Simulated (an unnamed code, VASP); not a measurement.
# MoS2 in two plane-wave programs

One calculation is typed for both programs; each brings its own data sets. How far apart do they land? The cell is taken from a series of runs on this material, whose earlier steps may have relaxed, scaled, displaced or heated it; both programs get it as it stands.

Method: plane waves, with VASP 6.6.1 beside it; LDA, in the unnamed code.

## Step 1: Starting point

It takes space group P-6m2 (No. 187, hexagonal). The conventional cell has a = 3.184 Å, b = 3.184 Å, c = 17.335 Å, α = 90.00°, β = 90.00°, γ = 120.00°. Mo has 6 S at 2.41 Å nearest. Nearest to S lie 3 Mo at 2.41 Å. Farther neighbours and most contacts between anions are not listed.

## Step 2: VASP: single point, LDA, pair 1

With cell and atoms fixed, the geometry can't cause a difference; cores, projectors, grids and the points listed under the comparison can.

Lines of VASP's logs that name or quote its potential files are left out.

File INCAR:

```
SYSTEM = MoS2
PREC = Accurate
ENCUT = 500
EDIFF = 1E-06
NELM = 120
ISMEAR = -1
SIGMA = 0.1
LREAL = .FALSE.
ALGO = Normal
GGA = PW92
NBANDS = 19
LASPH = .TRUE.
LORBIT = 11
LWAVE = .FALSE.
LCHARG = .FALSE.
ISIF = 2
GGA_COMPAT = .FALSE.
EFERMI = MIDGAP
KPAR = 2
```

File POSCAR:

```
MoS2
1.0
    3.1841260822      0.0000000000      0.0000000000
   -1.5920630411      2.7575340760      0.0000000000
    0.0000000000      0.0000000000     17.3345999500
Mo S
1 2
Direct
    0.0000000000      0.0000000000      0.0000000000
    0.3333333333      0.6666666667      0.0894929800
    0.3333333333      0.6666666667      0.9105070200
```

File KPOINTS:

```
Automatic mesh
0
Gamma
6 6 2
0 0 0
```

PAW data sets: Mo_sv and S (LDA family, release 64).

Launch:

```sh
mpirun -np 2 vasp_std
```

Numbers of over 12 decimals in the logs are rounded to 6 here.

The program printed:

```text
[banner, memory and clock lines left out]
running    2 mpi-ranks, on    1 nodes
 distrk:  each k-point on    1 cores,    2 groups
 distr:  one band on    1 cores,    1 groups

 POSCAR found type information on POSCAR MoS
 POSCAR found :  2 types and       3 ions
|                                                                             |
|               ----> ADVICE to this user running VASP <----                  |
|                                                                             |
|     You enforced a specific xc type in the INCAR file but a different       |
|     [... a line on the potential file left out ...]
|     I HOPE YOU KNOW WHAT YOU ARE DOING!                                     |
|                                                                             |

 LDA part: xc-table for (Slater(with rela. corr.)+PW92), standard interpolation
 POSCAR, INCAR and KPOINTS ok, starting setup
 FFT: planning ... GRIDC
 FFT: planning ... GRID_SOFT
 FFT: planning ... GRID
 WAVECAR not read
 entering main loop
       N       E                     dE             d eps       ncg     rms          rms(c)
DAV:   1     0.151015338833E+03    0.15102E+03   -0.12203E+04   684   0.110E+03
DAV:   2    -0.167627612078E+02   -0.16778E+03   -0.16501E+03   741   0.263E+02
DAV:   3    -0.256958421531E+02   -0.89331E+01   -0.88705E+01   694   0.547E+01
DAV:   4    -0.258478536977E+02   -0.15201E+00   -0.15182E+00   695   0.747E+00
DAV:   5    -0.258515434342E+02   -0.36897E-02   -0.36894E-02   689   0.109E+00    0.243E+01
DAV:   6    -0.247273022574E+02    0.11242E+01   -0.11335E+01   607   0.217E+01    0.845E+00
DAV:   7    -0.244974783740E+02    0.22982E+00   -0.50490E+00   622   0.141E+01    0.615E+00
DAV:   8    -0.243192013633E+02    0.17828E+00   -0.90876E-01   640   0.624E+00    0.129E+00
DAV:   9    -0.243182559814E+02    0.94538E-03   -0.29295E-02   617   0.106E+00    0.574E-01
DAV:  10    -0.243159798741E+02    0.22761E-02   -0.12653E-02   608   0.772E-01    0.885E-02
DAV:  11    -0.243159921412E+02   -0.12267E-04   -0.56343E-04   596   0.173E-01    0.579E-02
DAV:  12    -0.243160745179E+02   -0.82377E-04   -0.83511E-05   647   0.479E-02    0.267E-02
DAV:  13    -0.243162776278E+02   -0.20311E-03   -0.42041E-04   565   0.984E-02    0.563E-02
DAV:  14    -0.243164282121E+02   -0.15058E-03   -0.10741E-04   620   0.642E-02    0.197E-02
DAV:  15    -0.243164790616E+02   -0.50850E-04   -0.13899E-05   607   0.203E-02    0.791E-03
DAV:  16    -0.243165436384E+02   -0.64577E-04   -0.10198E-05   553   0.891E-03    0.367E-03
DAV:  17    -0.243165840698E+02   -0.40431E-04   -0.58586E-06   559   0.579E-03    0.211E-03
DAV:  18    -0.243166164914E+02   -0.32422E-04   -0.11010E-06   498   0.371E-03    0.147E-03
DAV:  19    -0.243166392682E+02   -0.22777E-04   -0.12898E-06   450   0.291E-03    0.163E-03
DAV:  20    -0.243166452389E+02   -0.59707E-05   -0.41340E-07   482   0.235E-03    0.336E-04
DAV:  21    -0.243166463456E+02   -0.11067E-05   -0.48353E-08   390   0.579E-04    0.192E-04
DAV:  22    -0.243166465767E+02   -0.23116E-06   -0.11446E-08   323   0.380E-04
   1 F= -.24316647E+02 E0= -.24316603E+02  d E =-.870758E-04
```

OUTCAR, selected parts (step 2):

```text
ion  position               nearest neighbor table
   1  0.000  0.000  0.000-   2 2.41   3 2.41   2 2.41   3 2.41   2 2.41   3 2.41
   2  0.333  0.667  0.089-   1 2.41   1 2.41   1 2.41
   3  0.333  0.667  0.911-   1 2.41   1 2.41   1 2.41

  LATTYP: Found a hexagonal cell.
 ALAT       =     3.1841260822
 C/A-ratio  =     5.4440683260

 Subroutine GETGRP returns: Found 12 space group operations
 (whereof 12 operations were pure point group operations)

The static configuration has the point symmetry D_3h.

 Found     14 irreducible k-points:

   k-points           NKPTS =     14   k-points in BZ     NKDIM =     14   number of bands    NBANDS=     19

   dimension x,y,z NGX =    24 NGY =   24 NGZ =  126
   dimension x,y,z NGXF=    48 NGYF=   48 NGZF=  252

   ENCUT  =  500.0 eV  36.75 Ry    6.06 a.u.   5.81  5.81 31.60*2*pi/ulx,y,z

   NELECT =      26.0000    total number of electrons

 k-points in reciprocal lattice and weights: Automatic mesh
   0.00000000  0.00000000  0.00000000       0.014
   0.16666667  0.00000000  0.00000000       0.083
   0.33333333  0.00000000  0.00000000       0.083
   0.50000000  0.00000000  0.00000000       0.042
   0.16666667  0.16666667  0.00000000       0.083
   0.33333333  0.16666667  0.00000000       0.167
   0.33333333  0.33333333  0.00000000       0.028
   0.00000000  0.00000000  0.50000000       0.014
   0.16666667  0.00000000  0.50000000       0.083
[...]
0.33333333  0.16666667  0.50000000       0.167
   0.33333333  0.33333333  0.50000000       0.028

 average (electrostatic) potential at core
       1 -83.2157       2 -93.2904       3 -93.2904

 E-fermi :  -0.8128

 k-point     1 :       0.0000    0.0000    0.0000
  band No.  band energies     occupation
    ...
      9      -4.3051      2.00000
     10      -3.3738      2.00000
     11      -3.1825      2.00000
     12      -3.1825      2.00000
     13      -1.6112      1.99932
     14       1.1238      0.00000
     15       1.1238      0.00000
     16       1.4141      0.00000
     17       1.4141      0.00000
     18       3.8785      0.00000
    ...

 k-point     2 :       0.1667    0.0000    0.0000
  band No.  band energies     occupation
    ...
      9      -4.5665      2.00000
     10      -3.8922      2.00000
     11      -3.7299      2.00000
     12      -2.6763      2.00000
     13      -1.9050      1.99996
     14       0.6830      0.00000
     15       0.9185      0.00000
     16       1.0177      0.00000
     17       1.7280      0.00000
     18       4.5172      0.00000
    ...

 k-point     3 :       0.3333    0.0000    0.0000
  band No.  band energies     occupation
    ...
      9      -5.5253      2.00000
     10      -4.5231      2.00000
     11      -3.2020      2.00000
     12      -3.0289      2.00000
     13      -2.6121      2.00000
     14       0.5770      0.00000
     15       0.7076      0.00000
     16       1.7400      0.00000
     17       2.4882      0.00000
     18       5.6108      0.00000
    ...

  Total       -2.2876540     -2.2876540     -1.2364421      0.0000000      0.0000000     -0.0000000
  in kB      -24.0810792    -24.0810792    -13.0154558      0.0000000      0.0000000     -0.0000000
  external PRESSURE =     -20.3925380 kB  Pullay stress =       0.0000000 kB

  energy-cutoff  :      500.00
  volume of cell :      152.20
      direct lattice vectors                 reciprocal lattice vectors
     3.184126082  0.000000000  0.000000000     0.314057915  0.181321422  0.000000000
    -1.592063041  2.757534076  0.000000000     0.000000000  0.362642844  0.000000000
     0.000000000  0.000000000 17.334599950     0.000000000  0.000000000  0.057688092

 POSITION                                       TOTAL-FORCE (eV/Angst)
 -----------------------------------------------------------------------------------
      0.00000      0.00000      0.00000        -0.000000      0.000000      0.000000
     -0.00000      1.83836      1.55133         0.000000      0.000000     -0.389935
     -0.00000      1.83836     15.78327         0.000000     -0.000000      0.389935
 -----------------------------------------------------------------------------------
    total drift:                                0.000000     -0.000000     -0.000000

  FREE ENERGIE OF THE ION-ELECTRON SYSTEM (eV)
  ---------------------------------------------------
  free  energy   TOTEN  =       -24.3166465767 eV

  energy  without entropy=      -24.3165595009  energy(sigma->0) =      -24.31660304

 total charge
# of ion       s       p       d       tot
------------------------------------------
    1        2.295   6.220   3.967  12.482
    2        1.361   2.331   0.000   3.692
    3        1.361   2.331   0.000   3.692
--------------------------------------------------
tot          5.016  10.882   3.967  19.865

[... 3 further parts left out ...]
```

The run ends at a pressure of -2.04 GPa, with forces up to 0.39 eV/Å.

## Step 3: unnamed code: single point, LDA, pair 1

The unnamed code runs on its default PAW (the set named soft_2) files.

The same cell, functional (in two slightly different forms), mesh and smearing now go to the unnamed code, which takes its cutoff from its data sets.

File input.yaml:

```yaml
crystal:
  lattice:
    - [3.1841260822, 0.0, 0.0]
    - [-1.5920630411, 2.757534076, 0.0]
    - [0.0, 0.0, 17.33459995]
  atoms:
    - { symbol: Mo, position: [0.0, 0.0, 0.0] }
    - { symbol: S, position: [0.33333333, 0.66666667, 0.08949298] }
    - { symbol: S, position: [0.33333333, 0.66666667, 0.91050702] }
kpoints:
  mp_grid: { grid: [6, 6, 2] }
hamiltonian:
  xc: lda
scf:
  occupations: { method: fermi_dirac, width: 0.1 }
  n_extra_bands: 5
  max_iter: 120
output:
  eigenvalues: true
  forces: true
  stress: true
```

Launch:

```sh
dft run input.yaml --threads 4 --pin off --max-ram 9216MiB --backend cpu --events-out ev --progress --plain --runs-dir out
```

The program printed:

```text
scf.n_extra_bands = 5 over 13 filled bands (N_el = 26.0): the run solves 18 bands
Engine: dft, aarch64-unknown-linux-gnu
Pseudopotentials: kind: paw
Pseudopotential: Mo, paw, valence charge 14, recommended cutoff 420 eV (normal), Mo.paw
Pseudopotential: S, paw, valence charge 6, recommended cutoff 420 eV (normal), S.paw
Functional definition: SPW92
  exchange = slater_x
  correlation = pw_c
Crystal: 3 atoms, lattice volume = 152.204 Å³
Basis set: ecut = 420 eV, 3021 PW (Γ)
Bands: 18, of which v1, the nominal top of the filled ones, is band 13 counted from 1 (12 counted from 0)
Symmetry: 12 space group operations
Space group: P-6m2 (ITA 187), of the structure as read, at distance tolerance 5.3e-5 Å
k-points: 14 of 72 (time reversal used)
Non-local potential: Mo, projectors of the file, l = 0: 3, l = 1: 2, l = 2: 2, l = 3: 1
Non-local potential: S, projectors of the file, l = 0: 2, l = 1: 2, l = 2: 2
PAW form: soft (Blöchl's): semilocal exchange-correlation on the pseudo side does not see the compensation charge
PAW frozen core: Mo, regenerated for the run's functional, and the local potential with it (the file was generated under x = pbe(κ = 0.804, μ = 0.219515), c = pbe(β = 0.066725))
PAW frozen core: S, regenerated for the run's functional, and the local potential with it (the file was generated under x = pbe(κ = 0.804, μ = 0.219515), c = pbe(β = 0.066725))
PAW one-centre angular grid: Mo, 590 points (default); XC on 64 Gauss nodes
PAW one-centre angular grid: S, 110 points (default); XC on 64 Gauss nodes
Initial density: superposition of atomic densities (neutral atoms: chi_scale 0, normalization atom), corrected by the library's trained network
Initial wavefunctions: pseudopotential atomic-orbital guess
Functional: x = slater, c = lda
SCF iter   1: F=—  HF=-6584.728764 eV  |F-HF|=—  |Δ(HF+E_count)|=         —  Δρ=4.83e-3  dr2=3.51e-2  ethr=1.77e-3  ⟨swp⟩=8.5  Hψ=1712  notcnv=0
preconditioner: auto → none  [insulator: Δε(μ)=1.538 eV  Ē_g=8.752 eV  σ=0.100 eV  W_gap=1.00  n_scr=10 (ndim 8)  ℏωp=12.8 eV  f_vac=0.618  D(μ)=0.00/eV (n_scr^D=0)  ε∞_Penn≈3.1]
SCF iter   2: F=—  HF=-6584.748266 eV  |F-HF|=—  |Δ(HF+E_count)|=   1.95e-2  Δρ=5.79e-3  dr2=1.45e-1  ethr=1.35e-4  ⟨swp⟩=2.6  Hψ=589  notcnv=0
SCF iter   3: F=—  HF=-6584.729032 eV  |F-HF|=—  |Δ(HF+E_count)|=   1.92e-2  Δρ=2.01e-3  dr2=6.03e-3  ethr=1.35e-4  ⟨swp⟩=2.0  Hψ=409  notcnv=0
SCF iter   4: F=—  HF=-6584.729229 eV  |F-HF|=—  |Δ(HF+E_count)|=   1.97e-4  Δρ=2.75e-4  dr2=7.93e-5  ethr=2.32e-5  ⟨swp⟩=1.9  Hψ=337  notcnv=0
SCF iter   5: F=—  HF=-6584.729187 eV  |F-HF|=—  |Δ(HF+E_count)|=   4.18e-5  Δρ=4.25e-5  dr2=2.02e-6  ethr=3.05e-7  ⟨swp⟩=2.2  Hψ=412  notcnv=0
SCF iter   6: F=—  HF=-6584.729188 eV  |F-HF|=—  |Δ(HF+E_count)|=   1.37e-6  Δρ=1.65e-5  dr2=1.98e-7  ethr=7.79e-9  ⟨swp⟩=2.0  Hψ=415  notcnv=0
SCF iter   7: F=-6584.729188 eV  HF=-6584.729188 eV  |F-HF|=1.34e-8  |Δ(HF+E_count)|=   7.94e-8  Δρ=3.62e-6  dr2=1.70e-8  ethr=3.85e-10  ⟨swp⟩=9.1  Hψ=1346  notcnv=0
SCF 1 converged in 7 iterations: F = -6584.729188 eV  dr2 = 1.70e-8
  greatest PAW one-centre occupation: 0.999 electrons in one spin orbital (limit 2), on the Mo atom at site 0 (counted from 0), in its partial waves of l = 0
SCF converged after 7 iterations
Free energy (F): -6584.729188 eV
Harris-Foulkes:  -6584.729188 eV  (|F-HF|=1.34e-8)
Internal energy: -6584.729098 eV  (E = F + TS)
E sigma→0 (E₀):  -6584.729143 eV
Entropy (-TS):   -0.000090 eV (-0.030 meV/atom)
Fermi energy:    0.340664 eV
--- Per-component energies (eV) ---
  E_band       = -433.239656
  E_kinetic    = 656.097412
  E_local      = -13074.563386  (includes V_loc(G=0)·N_el)
  E_nonlocal   = 206.110576
  E_hartree    = 6170.781445
  E_xc         = -375.241783
  E_vxc        = -404.525739  (∫ρ·V_xc dr)
  E_paw        = -4226.652932  (= ΣΔE_a)
  E_vpaw       = -157.914953  (= ΣTr[D̂ρ^β])
  E_aug_tail   = 0.000026  (compensation charges beyond the density's cutoff)
  E_ewald      = 4057.960333
  E_core_change = 0.779211  (= ΣΔE_core)
  E_smearing   = -0.000090  (= −TS)
  E_closure    = 0.000000  (closes the sum)
  Σ components = -6584.729188   (vs F -6584.729188, Δ=0.00e0)
--- Forces (eV/Å), atoms counted from 1 ---
  atom   1  Mo     0.00000000     0.00000000     0.00000000
  atom   2  S     -0.00000000     0.00000000    -0.38979499
  atom   3  S     -0.00000000     0.00000000     0.38979499
  max |Σ_I F_I| component: 8.79e-17 eV/Å
--- Stress (GPa, compression-positive) ---
       -2.412039      -0.000000       0.000000
       -0.000000      -2.412039       0.000000
        0.000000       0.000000      -1.272226
  P = ⅓ Tr σ = -2.0321 GPa (-20.321 kbar)
--- Band table (eV; the first three rows and the last of 14) ---
  k-point 0: bands = [... 9 lower, -2.2160, -2.0269, -2.0269, -0.4511, 2.2770, 2.2770, 2.5684, 2.5684, ... 1 higher]
  k-point 1: bands = [... 9 lower, -2.2160, -2.0269, -2.0269, -0.4511, 2.2770, 2.2770, 2.5684, 2.5684, ... 1 higher]
  k-point 2: bands = [... 9 lower, -2.7394, -2.5740, -1.5176, -0.7451, 1.8353, 2.0646, 2.1717, 2.8803, ... 1 higher]
  k-point 13: bands = [... 9 lower, -4.0013, -3.3391, -2.5580, -0.5241, 1.1305, 2.5791, 3.0809, 4.3772, ... 1 higher]
```

Wall time 0.83 s (4 threads of Arm Neoverse V2, shared host); peak memory 0.35 GiB.

Reading the cycles: dr2 is the Hartree energy of the density residual (eV), the measure of convergence; HF is the Harris–Foulkes estimate of the energy, which meets the free energy F at convergence.

## Step 4: Side by side

Known differences besides the potentials themselves: the cutoff is 420 eV in the unnamed code and 500 eV in VASP; VASP's log shows a relativistic correction to its local exchange, the unnamed code's none. Total energies have different zeros and are not compared.

The two programs side by side:

```tsv
quantity	unnamed code	VASP	difference
pressure (GPa)	-2.03	-2.04	+0.01
gap on the k mesh (eV)	1.582	1.593	-0.011
```

Forces (eV/Å; atoms numbered as in POSCAR):

```tsv
atom	unnamed code x, y, z	VASP x, y, z
Mo1	0.000, 0.000, 0.000	0.000, 0.000, 0.000
S2	0.000, 0.000, -0.390	0.000, 0.000, -0.390
S3	0.000, 0.000, 0.390	0.000, 0.000, 0.390
```

The forces differ by 0.1 meV/Å r.m.s., which is 0.0 % of the r.m.s. force of 0.184 eV/Å (both taken over all components). A gap on the mesh is an upper bound, since the band edges may lie between its points.

## Step 5: VASP: single point, LDA, pair 2

A single point takes one fixed geometry, so differences don't come from the geometry; what else differs is listed under the comparison. The cell compared in this pair holds 147.64 Å³, against 152.20 Å³ for the pair before.

Edit INCAR of step 2 so:

```diff
@@ -5,4 +5,4 @@
 NELM = 120
-ISMEAR = -1
-SIGMA = 0.1
+ISMEAR = 0
+SIGMA = 0.08
 LREAL = .FALSE.
```

File POSCAR:

```
MoS2
1.0
   -2.7296783058      1.5759804758      0.0000000000
    0.0000000297     -3.1519609912      0.0000000000
    0.0000000000      0.0000000000     17.1594910087
Mo S
1 2
Direct
    0.0000000000      0.0000000000      0.0000000000
    0.3333333333      0.6666666667      0.0894929800
    0.3333333333      0.6666666667      0.9105070200
```

File KPOINTS:

```
Automatic mesh
0
Gamma
12 12 2
0 0 0
```

Launch:

```sh
mpirun -np 2 vasp_std
```

The program printed:

```text
[banner, memory and clock lines left out]
running    2 mpi-ranks, on    1 nodes
[...]
[... a notice as in an earlier step ...]

 LDA part: xc-table for (Slater(with rela. corr.)+PW92), standard interpolation
 POSCAR, INCAR and KPOINTS ok, starting setup
[...]
entering main loop
       N       E                     dE             d eps       ncg     rms          rms(c)
DAV:   1     0.162619114013E+03    0.16262E+03   -0.12168E+04  1828   0.110E+03
DAV:   2    -0.152087482598E+02   -0.17783E+03   -0.17414E+03  1933   0.271E+02
DAV:   3    -0.256220084732E+02   -0.10413E+02   -0.10318E+02  1807   0.581E+01
DAV:   4    -0.258281029782E+02   -0.20609E+00   -0.20576E+00  1953   0.852E+00
[...]
DAV:  20    -0.243538575745E+02   -0.50085E-05   -0.29714E-07  1347   0.182E-03    0.149E-04
DAV:  21    -0.243538587820E+02   -0.12075E-05   -0.56706E-08  1105   0.647E-04    0.249E-04
DAV:  22    -0.243538590560E+02   -0.27394E-06   -0.11176E-08   926   0.403E-04
   1 F= -.24353859E+02 E0= -.24353859E+02  d E =-.539972E-50
```

From OUTCAR (step 5):

```text
  Total       -0.8243078     -0.8243078      0.3329865      0.0000000      0.0000000      0.0000000
  in kB       -8.9454725     -8.9454725      3.6136035      0.0000000      0.0000000      0.0000000
  external PRESSURE =      -4.7591139 kB  Pullay stress =       0.0000000 kB

 POSITION                                       TOTAL-FORCE (eV/Angst)
 -----------------------------------------------------------------------------------
      0.00000      0.00000      0.00000         0.000000     -0.000000      0.000000
     -0.90989     -1.57598      1.53565        -0.000000      0.000000      0.117187
     -0.90989     -1.57598     15.62384        -0.000000      0.000000     -0.117187
 -----------------------------------------------------------------------------------
    total drift:                               -0.000000      0.000000     -0.000000

  FREE ENERGIE OF THE ION-ELECTRON SYSTEM (eV)
  ---------------------------------------------------
  free  energy   TOTEN  =       -24.3538590560 eV

  energy  without entropy=      -24.3538590560  energy(sigma->0) =      -24.35385906

[... 3 further parts left out ...]
[key lines of the parts left out:]
E-fermi :  -0.6553
```

The run ends at a pressure of -0.48 GPa, with forces up to 0.12 eV/Å.

## Step 6: unnamed code: single point, LDA, pair 2

The same cell, functional (in two slightly different forms), mesh and smearing now go to the unnamed code, which takes its cutoff from its data sets.

The cell is taken from a series of runs on this material, whose earlier steps may have relaxed, scaled, displaced or heated it; both programs get it as it stands.

File input.yaml:

```yaml
crystal:
  lattice:
    - [-2.7296783058, 1.5759804758, 0.0]
    - [2.97e-08, -3.1519609912, 0.0]
    - [0.0, 0.0, 17.1594910087]
  atoms:
    - { symbol: Mo, position: [0.0, 0.0, 0.0] }
    - { symbol: S, position: [0.33333333, 0.66666667, 0.08949298] }
    - { symbol: S, position: [0.33333333, 0.66666667, 0.91050702] }
kpoints:
  mp_grid: { grid: [12, 12, 2] }
  band_path:
    path:
      - [[0.0, 0.0, 0.0], [0.5, 0.0, 0.0], [0.33333333, 0.33333333, 0.0], [0.0, 0.0, 0.0], [0.0, 0.0, 0.5], [0.5, 0.0, 0.5], [0.33333333, 0.33333333, 0.5], [0.0, 0.0, 0.5]]
      - [[0.5, 0.0, 0.5], [0.5, 0.0, 0.0]]
      - [[0.33333333, 0.33333333, 0.5], [0.33333333, 0.33333333, 0.0]]
    npoints: 10
hamiltonian:
  xc: lda
scf:
  occupations: { method: gaussian, width: 0.08 }
  n_extra_bands: 19
  max_iter: 150
output:
  eigenvalues: true
  forces: true
  stress: true
  fatbands: true
```

Launch:

```sh
dft run input.yaml --threads 4 --pin off --max-ram 9216MiB --backend cpu --events-out ev --progress --plain --runs-dir out
```

The program printed:

```text
[...]
k-point 0: bands = [... 9 lower, -2.0846, -1.8957, -1.8957, -0.2940, 2.5428, 2.5428, 2.8770, 2.8770, ... 15 higher]
  k-point 1: bands = [... 9 lower, -2.0846, -1.8957, -1.8957, -0.2940, 2.5428, 2.5428, 2.8770, 2.8770, ... 15 higher]
  k-point 2: bands = [... 9 lower, -2.6499, -2.0654, -1.4805, -0.3441, 2.3969, 2.5688, 2.7361, 2.7499, ... 15 higher]
  k-point 37: bands = [... 9 lower, -3.8875, -3.2221, -2.4076, -0.3636, 1.3623, 2.8106, 3.4093, 4.7819, ... 15 higher]
[key lines of the parts left out:]
SCF converged after 8 iterations
Free energy (F): -6584.766948 eV
Fermi energy:    0.532828 eV
P = ⅓ Tr σ = -0.4634 GPa (-4.634 kbar)
```

The job ended after 14 s (4 threads of Arm Neoverse V2, shared host; peak memory 0.52 GiB).

(Continued in part 2 of 2.)

[Lines on the potential files, build, host, timing and source positions are cut from VASP's logs without a mark.]

[Logs are printed without paths, hosts, clocks, repeated set-up lines and the standing remarks that a program may print on its own settings, such as how far it seeks lower states.]

[Hosts, paths, dates, database ids (printed as entryN), source tags and the programs' standing remarks are cut or masked in the printed files.]

[VASP runs that did not converge can be left out without a line of their own.]
